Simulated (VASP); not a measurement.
# YMg3 (P4/mmm) in VASP: further runs, part 2 of 2

VASP 6.6.1. Earlier steps stand in the parts before.

## Step 3: Single point, r2SCAN (26.13 Å³/atom)

This run uses another cell than the first one, of 26.13 Å³/atom.

Contents of POSCAR:

```
YMg3
1.0
    4.7919700523      0.0000000000      0.0000000000
    0.0000000000      4.7919700523      0.0000000000
    0.0000000000      0.0000000000      4.5525223547
Y Mg
1 3
Direct
    0.0000000000      0.0000000000      0.5000000000
    0.0000000000      0.5000000000      0.0000000000
    0.5000000000      0.0000000000      0.0000000000
    0.5000000000      0.5000000000      0.5000000000
```

Contents of INCAR.step1:

```
PREC = Accurate ; ENCUT = 520
ISMEAR = 0 ; SIGMA = 0.1
LREAL = F ; LASPH = T
NELM = 100 ; NBANDS = 16
GGA = PE ; ALGO = Normal
EDIFF = 1E-4 ; LWAVE = T
LCHARG = F
```

Contents of INCAR.step2:

```
PREC = Accurate ; ENCUT = 520
EDIFF = 1E-6 ; ISMEAR = 0
SIGMA = 0.1 ; LREAL = F
LASPH = T ; NELM = 100
ALGO = Normal ; ISIF = 2
LWAVE = F ; LCHARG = T
METAGGA = R2SCAN ; LMIXTAU = T
LELF = T ; LVHAR = T
NBANDS = 16 ; ISTART = 1
```

Contents of KPOINTS:

```
Automatic mesh
0
Gamma
  10 10 10
```

Potentials or basis: VASP PAW PBE potentials, release 64 (Y_sv, Mg).

On the command line:

```console
$ cat potpaw_PBE.64/Y_sv/POTCAR potpaw_PBE.64/Mg/POTCAR > POTCAR
$ cp INCAR.step1 INCAR
$ mpirun -np 1 vasp_std > vasp.out
$ cp INCAR.step2 INCAR
$ mpirun -np 1 vasp_std > vasp.out
```

OUTCAR:

```text
PREC = Accurate
   ENCUT = 520
   EDIFF = 1E-6
   ISMEAR = 0
   LREAL = F
   LASPH = T
   NELM = 100
   ISIF = 2
   METAGGA = R2SCAN
   ISTART = 1

 ion  position               nearest neighbor table
   1  0.000  0.000  0.500-   2 3.30   3 3.30   2 3.30   3 3.30   2 3.30   2 3.30   3 3.30   3 3.30
                             4 3.39   4 3.39   4 3.39   4 3.39
   2  0.000  0.500  0.000-   1 3.30   4 3.30   1 3.30   4 3.30   1 3.30   1 3.30   4 3.30   4 3.30
                             3 3.39   3 3.39   3 3.39   3 3.39
   3  0.500  0.000  0.000-   1 3.30   4 3.30   1 3.30   4 3.30   4 3.30   4 3.30   1 3.30   1 3.30
                             2 3.39   2 3.39   2 3.39   2 3.39
   4  0.500  0.500  0.500-   2 3.30   3 3.30   2 3.30   3 3.30   3 3.30   3 3.30   2 3.30   2 3.30
                             1 3.39   1 3.39   1 3.39   1 3.39

  LATTYP: Found a simple tetragonal cell.
 ALAT       =     4.7919700523
 C/A-ratio  =     0.9500314704

  Lattice vectors:

 A1 = (   4.7919700523,   0.0000000000,   0.0000000000)
 A2 = (   0.0000000000,   4.7919700523,   0.0000000000)
 A3 = (   0.0000000000,   0.0000000000,   4.5525223547)

Analysis of symmetry for initial positions (statically):
=====================================================================
[... 183 lines left out ...]

 k-point     1 :       0.0000    0.0000    0.0000
  band No.  band energies     occupation
      1     -42.0022      2.00000
      2     -21.3333      2.00000
      3     -21.3333      2.00000
      4     -21.3100      2.00000
      5      -3.9412      2.00000
      6       1.4071      2.00000
[... 433 lines left out ...]
      3     -21.3326      2.00000
      4     -21.3125      2.00000
      5      -3.5547      2.00000
      6       0.3726      2.00000
[... 8 lines left out ...]
     15       7.2577      0.00000
     16       8.4670      0.00000

 [... further k-points ...]

------------------------ aborting loop because EDIFF is reached ----------------------------------------

  FORCE on cell =-STRESS in cart. coord.  units (eV):
  Direction    XX          YY          ZZ          XY          YZ          ZX
  --------------------------------------------------------------------------------------
  -------------------------------------------------------------------------------------
  Total       -0.8959426     -0.8959426     -0.8742077      0.0000000     -0.0000000      0.0000000
  in kB      -13.7312628    -13.7312628    -13.3981525      0.0000000     -0.0000000      0.0000000
  external PRESSURE =     -13.6202261 kB  Pullay stress =       0.0000000 kB

 VOLUME and BASIS-vectors are now :
 -----------------------------------------------------------------------------
  energy-cutoff  :      520.00
  volume of cell :      104.54
      direct lattice vectors                 reciprocal lattice vectors
     4.791970052  0.000000000  0.000000000     0.208682439  0.000000000  0.000000000
     0.000000000  4.791970052  0.000000000     0.000000000  0.208682439  0.000000000
     0.000000000  0.000000000  4.552522355     0.000000000  0.000000000  0.219658449

 POSITION                                       TOTAL-FORCE (eV/Angst)
 -----------------------------------------------------------------------------------
      0.00000      0.00000      2.27626         0.000000      0.000000      0.000000
      0.00000      2.39599      0.00000         0.000000      0.000000      0.000000
      2.39599      0.00000      0.00000         0.000000      0.000000      0.000000
      2.39599      2.39599      2.27626         0.000000      0.000000      0.000000
 -----------------------------------------------------------------------------------
    total drift:                                0.000000     -0.000000      0.000000

  FREE ENERGIE OF THE ION-ELECTRON SYSTEM (eV)
  ---------------------------------------------------
  free  energy   TOTEN  =       -33.0261026698 eV

  energy  without entropy=      -33.0120479419  energy(sigma->0) =      -33.01907531
```

OUTCAR.step1:

```text
PREC = Accurate
   ENCUT = 520
   ISMEAR = 0
   LREAL = F
[... 690 lines left out ...]
      0.00000      0.00000      2.27626         0.000000      0.000000      0.000000
      0.00000      2.39599      0.00000         0.000000      0.000000      0.000000
      2.39599      0.00000      0.00000         0.000000      0.000000      0.000000
      2.39599      2.39599      2.27626         0.000000      0.000000      0.000000
 -----------------------------------------------------------------------------------
    total drift:                                0.000000     -0.000000      0.000000

  FREE ENERGIE OF THE ION-ELECTRON SYSTEM (eV)
  ---------------------------------------------------
  free  energy   TOTEN  =       -11.2450665314 eV

  energy  without entropy=      -11.2290427627  energy(sigma->0) =      -11.23705465
```

OSZICAR.step1:

```text
N       E                     dE             d eps       ncg     rms          rms(c)
DAV:   1     0.427684682205E+02    0.42768E+02   -0.67770E+03  4048   0.844E+02
DAV:   2    -0.868809847901E+01   -0.51457E+02   -0.49437E+02  5784   0.174E+02
DAV:   3    -0.114785303080E+02   -0.27904E+01   -0.27495E+01  6368   0.270E+01
DAV:   4    -0.115777880947E+02   -0.99258E-01   -0.99186E-01  5176   0.442E+00
DAV:   5    -0.115792548420E+02   -0.14667E-02   -0.14667E-02  5840   0.517E-01    0.236E+01
DAV:   6    -0.113091362723E+02    0.27012E+00   -0.43043E-01  4504   0.325E+00    0.160E+01
DAV:   7    -0.112632957829E+02    0.45840E-01   -0.51302E-01  5760   0.344E+00    0.134E+00
DAV:   8    -0.112454504598E+02    0.17845E-01   -0.11566E-01  4328   0.192E+00    0.296E-01
DAV:   9    -0.112453196074E+02    0.13085E-03   -0.10040E-02  4632   0.578E-01    0.110E-01
DAV:  10    -0.112450657443E+02    0.25386E-03   -0.10585E-03  5216   0.177E-01    0.561E-02
DAV:  11    -0.112450665314E+02   -0.78710E-06   -0.92492E-05  3320   0.618E-02
   1 F= -.11245067E+02 E0= -.11237055E+02  d E =-.160238E-01
```

Wall time 16 min (1 thread of Intel Xeon 8259CL, shared host); peak memory 0.41 GiB.

Results:

```yaml
Free_energy: -33.0261 eV
Pressure: -1.4 GPa
Band_gap_on_the_k_mesh: zero (an odd number of electrons rules out a gap without spin polarisation)
```

Caveat: the PAW data sets were made with another functional, which shifts forces and pressure a little.

## Step 4: Single point, r2SCAN (26.90 Å³/atom)

This run uses another cell than the first one, of 26.90 Å³/atom.

Contents of POSCAR:

```
YMg3
1.0
    4.8380495141      0.0000000000      0.0000000000
    0.0000000000      4.8380495141      0.0000000000
    0.0000000000      0.0000000000      4.5962992936
Y Mg
1 3
Direct
    0.0000000000      0.0000000000      0.5000000000
    0.0000000000      0.5000000000      0.0000000000
    0.5000000000      0.0000000000      0.0000000000
    0.5000000000      0.5000000000      0.5000000000
```

Contents of INCAR.step1:

```
  PREC = Accurate
  ENCUT = 520
  ISMEAR = 0
  SIGMA = 0.1
  LREAL = F
  LASPH = T
  NELM = 100
  NBANDS = 16
  GGA = PE
  ALGO = Normal
  EDIFF = 1E-4
  LWAVE = T
  LCHARG = F
```

Contents of INCAR.step2:

```
  PREC = Accurate
  ENCUT = 520
  EDIFF = 1E-6
  ISMEAR = 0
  SIGMA = 0.1
  LREAL = F
  LASPH = T
  NELM = 100
  ALGO = Normal
  ISIF = 2
  LWAVE = F
  LCHARG = T
  METAGGA = R2SCAN
  LMIXTAU = T
  LELF = T
  LVHAR = T
  NBANDS = 16
  ISTART = 1
```

Contents of KPOINTS:

```
regular mesh
0
Gamma
  10 10 10
```

Potentials or basis: VASP PAW PBE potentials, release 64 (Y_sv, Mg).

On the command line:

```console
$ cat potpaw_PBE.64/Y_sv/POTCAR potpaw_PBE.64/Mg/POTCAR > POTCAR
$ cp INCAR.step1 INCAR
$ mpirun -np 1 vasp_std > vasp.out
$ cp INCAR.step2 INCAR
$ mpirun -np 1 vasp_std > vasp.out
```

OUTCAR:

```text
PREC = Accurate
   ENCUT = 520
   EDIFF = 1E-6
   ISMEAR = 0
   LREAL = F
   LASPH = T
   NELM = 100
   ISIF = 2
   METAGGA = R2SCAN
   ISTART = 1

 ion  position               nearest neighbor table
   1  0.000  0.000  0.500-   2 3.34   3 3.34   2 3.34   3 3.34   2 3.34   2 3.34   3 3.34   3 3.34
                             4 3.42   4 3.42   4 3.42   4 3.42
   2  0.000  0.500  0.000-   1 3.34   4 3.34   1 3.34   4 3.34   1 3.34   1 3.34   4 3.34   4 3.34
                             3 3.42   3 3.42   3 3.42   3 3.42
   3  0.500  0.000  0.000-   1 3.34   4 3.34   1 3.34   4 3.34   4 3.34   4 3.34   1 3.34   1 3.34
[... 662 lines left out ...]
  --------------------------------------------------------------------------------------
  -------------------------------------------------------------------------------------
  Total       -1.6083182     -1.6083182     -1.5667358      0.0000000     -0.0000000      0.0000000
  in kB      -23.9515508    -23.9515508    -23.3322928      0.0000000     -0.0000000      0.0000000
  external PRESSURE =     -23.7451314 kB  Pullay stress =       0.0000000 kB

 VOLUME and BASIS-vectors are now :
 -----------------------------------------------------------------------------
  energy-cutoff  :      520.00
  volume of cell :      107.58
      direct lattice vectors                 reciprocal lattice vectors
     4.838049514  0.000000000  0.000000000     0.206694867  0.000000000  0.000000000
     0.000000000  4.838049514  0.000000000     0.000000000  0.206694867  0.000000000
     0.000000000  0.000000000  4.596299294     0.000000000  0.000000000  0.217566337

 POSITION                                       TOTAL-FORCE (eV/Angst)
 -----------------------------------------------------------------------------------
      0.00000      0.00000      2.29815         0.000000      0.000000      0.000000
      0.00000      2.41902      0.00000         0.000000      0.000000      0.000000
      2.41902      0.00000      0.00000         0.000000      0.000000      0.000000
      2.41902      2.41902      2.29815         0.000000      0.000000      0.000000
 -----------------------------------------------------------------------------------
    total drift:                                0.000000     -0.000000      0.000000

  FREE ENERGIE OF THE ION-ELECTRON SYSTEM (eV)
  ---------------------------------------------------
  free  energy   TOTEN  =       -32.9908235020 eV

  energy  without entropy=      -32.9762544883  energy(sigma->0) =      -32.98353900
```

OUTCAR.step1:

```text
PREC = Accurate
   ENCUT = 520
   ISMEAR = 0
   LREAL = F
[... 690 lines left out ...]
      0.00000      0.00000      2.29815         0.000000      0.000000      0.000000
      0.00000      2.41902      0.00000         0.000000      0.000000      0.000000
      2.41902      0.00000      0.00000         0.000000      0.000000      0.000000
      2.41902      2.41902      2.29815         0.000000      0.000000      0.000000
 -----------------------------------------------------------------------------------
    total drift:                                0.000000     -0.000000      0.000000

  FREE ENERGIE OF THE ION-ELECTRON SYSTEM (eV)
  ---------------------------------------------------
  free  energy   TOTEN  =       -11.2147685892 eV

  energy  without entropy=      -11.1983305242  energy(sigma->0) =      -11.20654956
```

OSZICAR.step1:

```text
N       E                     dE             d eps       ncg     rms          rms(c)
DAV:   1     0.427692589159E+02    0.42769E+02   -0.68059E+03  4056   0.845E+02
DAV:   2    -0.869771058973E+01   -0.51467E+02   -0.49504E+02  5728   0.174E+02
DAV:   3    -0.114619356777E+02   -0.27642E+01   -0.27217E+01  6320   0.270E+01
DAV:   4    -0.115600544156E+02   -0.98119E-01   -0.98041E-01  5304   0.438E+00
DAV:   5    -0.115615110626E+02   -0.14566E-02   -0.14566E-02  5856   0.507E-01    0.227E+01
DAV:   6    -0.112800930387E+02    0.28142E+00   -0.45675E-01  4560   0.329E+00    0.155E+01
DAV:   7    -0.112335325816E+02    0.46560E-01   -0.52128E-01  5720   0.345E+00    0.128E+00
DAV:   8    -0.112152199580E+02    0.18313E-01   -0.12205E-01  4360   0.195E+00    0.295E-01
DAV:   9    -0.112150943628E+02    0.12560E-03   -0.10792E-02  4760   0.586E-01    0.115E-01
DAV:  10    -0.112147750434E+02    0.31932E-03   -0.14820E-03  5152   0.203E-01    0.604E-02
DAV:  11    -0.112147685892E+02    0.64543E-05   -0.12825E-04  3952   0.741E-02
   1 F= -.11214769E+02 E0= -.11206550E+02  d E =-.164381E-01
```

Wall time 18 min (1 thread of Intel Xeon 8259CL, shared host); peak memory 0.41 GiB.

What came out:

```
Free energy            : -32.9908 eV
Pressure               : -2.4 GPa
Band gap on the k mesh : zero (an odd number of electrons rules out a gap without spin polarisation)
```

Levels at points of the mesh, in eV from the Fermi level:
```csv
k point,band 5,band 6,band 7,band 8,band 9,band 10,band 11,band 12
"(0.00, 0.00, 0.00)",-6.26,-0.98,-0.72,0.24,0.24,0.89,1.85,2.04
"(0.50, 0.00, 0.00)",-4.56,-4.38,-0.24,-0.09,0.34,2.25,2.29,2.51
"(0.50, 0.50, 0.00)",-3.53,-2.72,-2.72,-2.39,0.92,0.92,2.29,2.84
"(0.00, 0.00, 0.50)",-4.35,-4.23,-0.28,-0.07,-0.07,2.16,2.40,2.40
"(0.50, 0.00, 0.50)",-3.39,-2.55,-2.49,-2.30,0.56,0.70,2.44,2.51
"(0.50, 0.50, 0.50)",-2.05,-2.05,-1.97,-1.45,-0.82,-0.82,-0.71,1.29
```

Caveat: the PAW data sets were made with another functional, which shifts forces and pressure a little.

## Step 5: Summary

```tsv
cell	gap on the mesh (eV)	pressure (GPa)
a = 4.745, b = 4.745, c = 4.508 Å, 4 atoms	none	-0.2
a = 4.792, b = 4.792, c = 4.553 Å, 4 atoms	none	-1.4
a = 4.838, b = 4.838, c = 4.596 Å, 4 atoms	none	-2.4
```

Alike in all rows: task single point; level r2SCAN; potentials or basis VASP PAW PBE potentials, release 64 (Y_sv, Mg); no spin polarisation; k mesh 10 × 10 × 10; cutoff (eV) 520; smearing gaussian 0.1 eV.

Caveats: the PAW data sets were made with another functional, which shifts forces and pressure a little.

Total energies depend on the potentials used, so only differences within one code and one set of settings carry meaning.
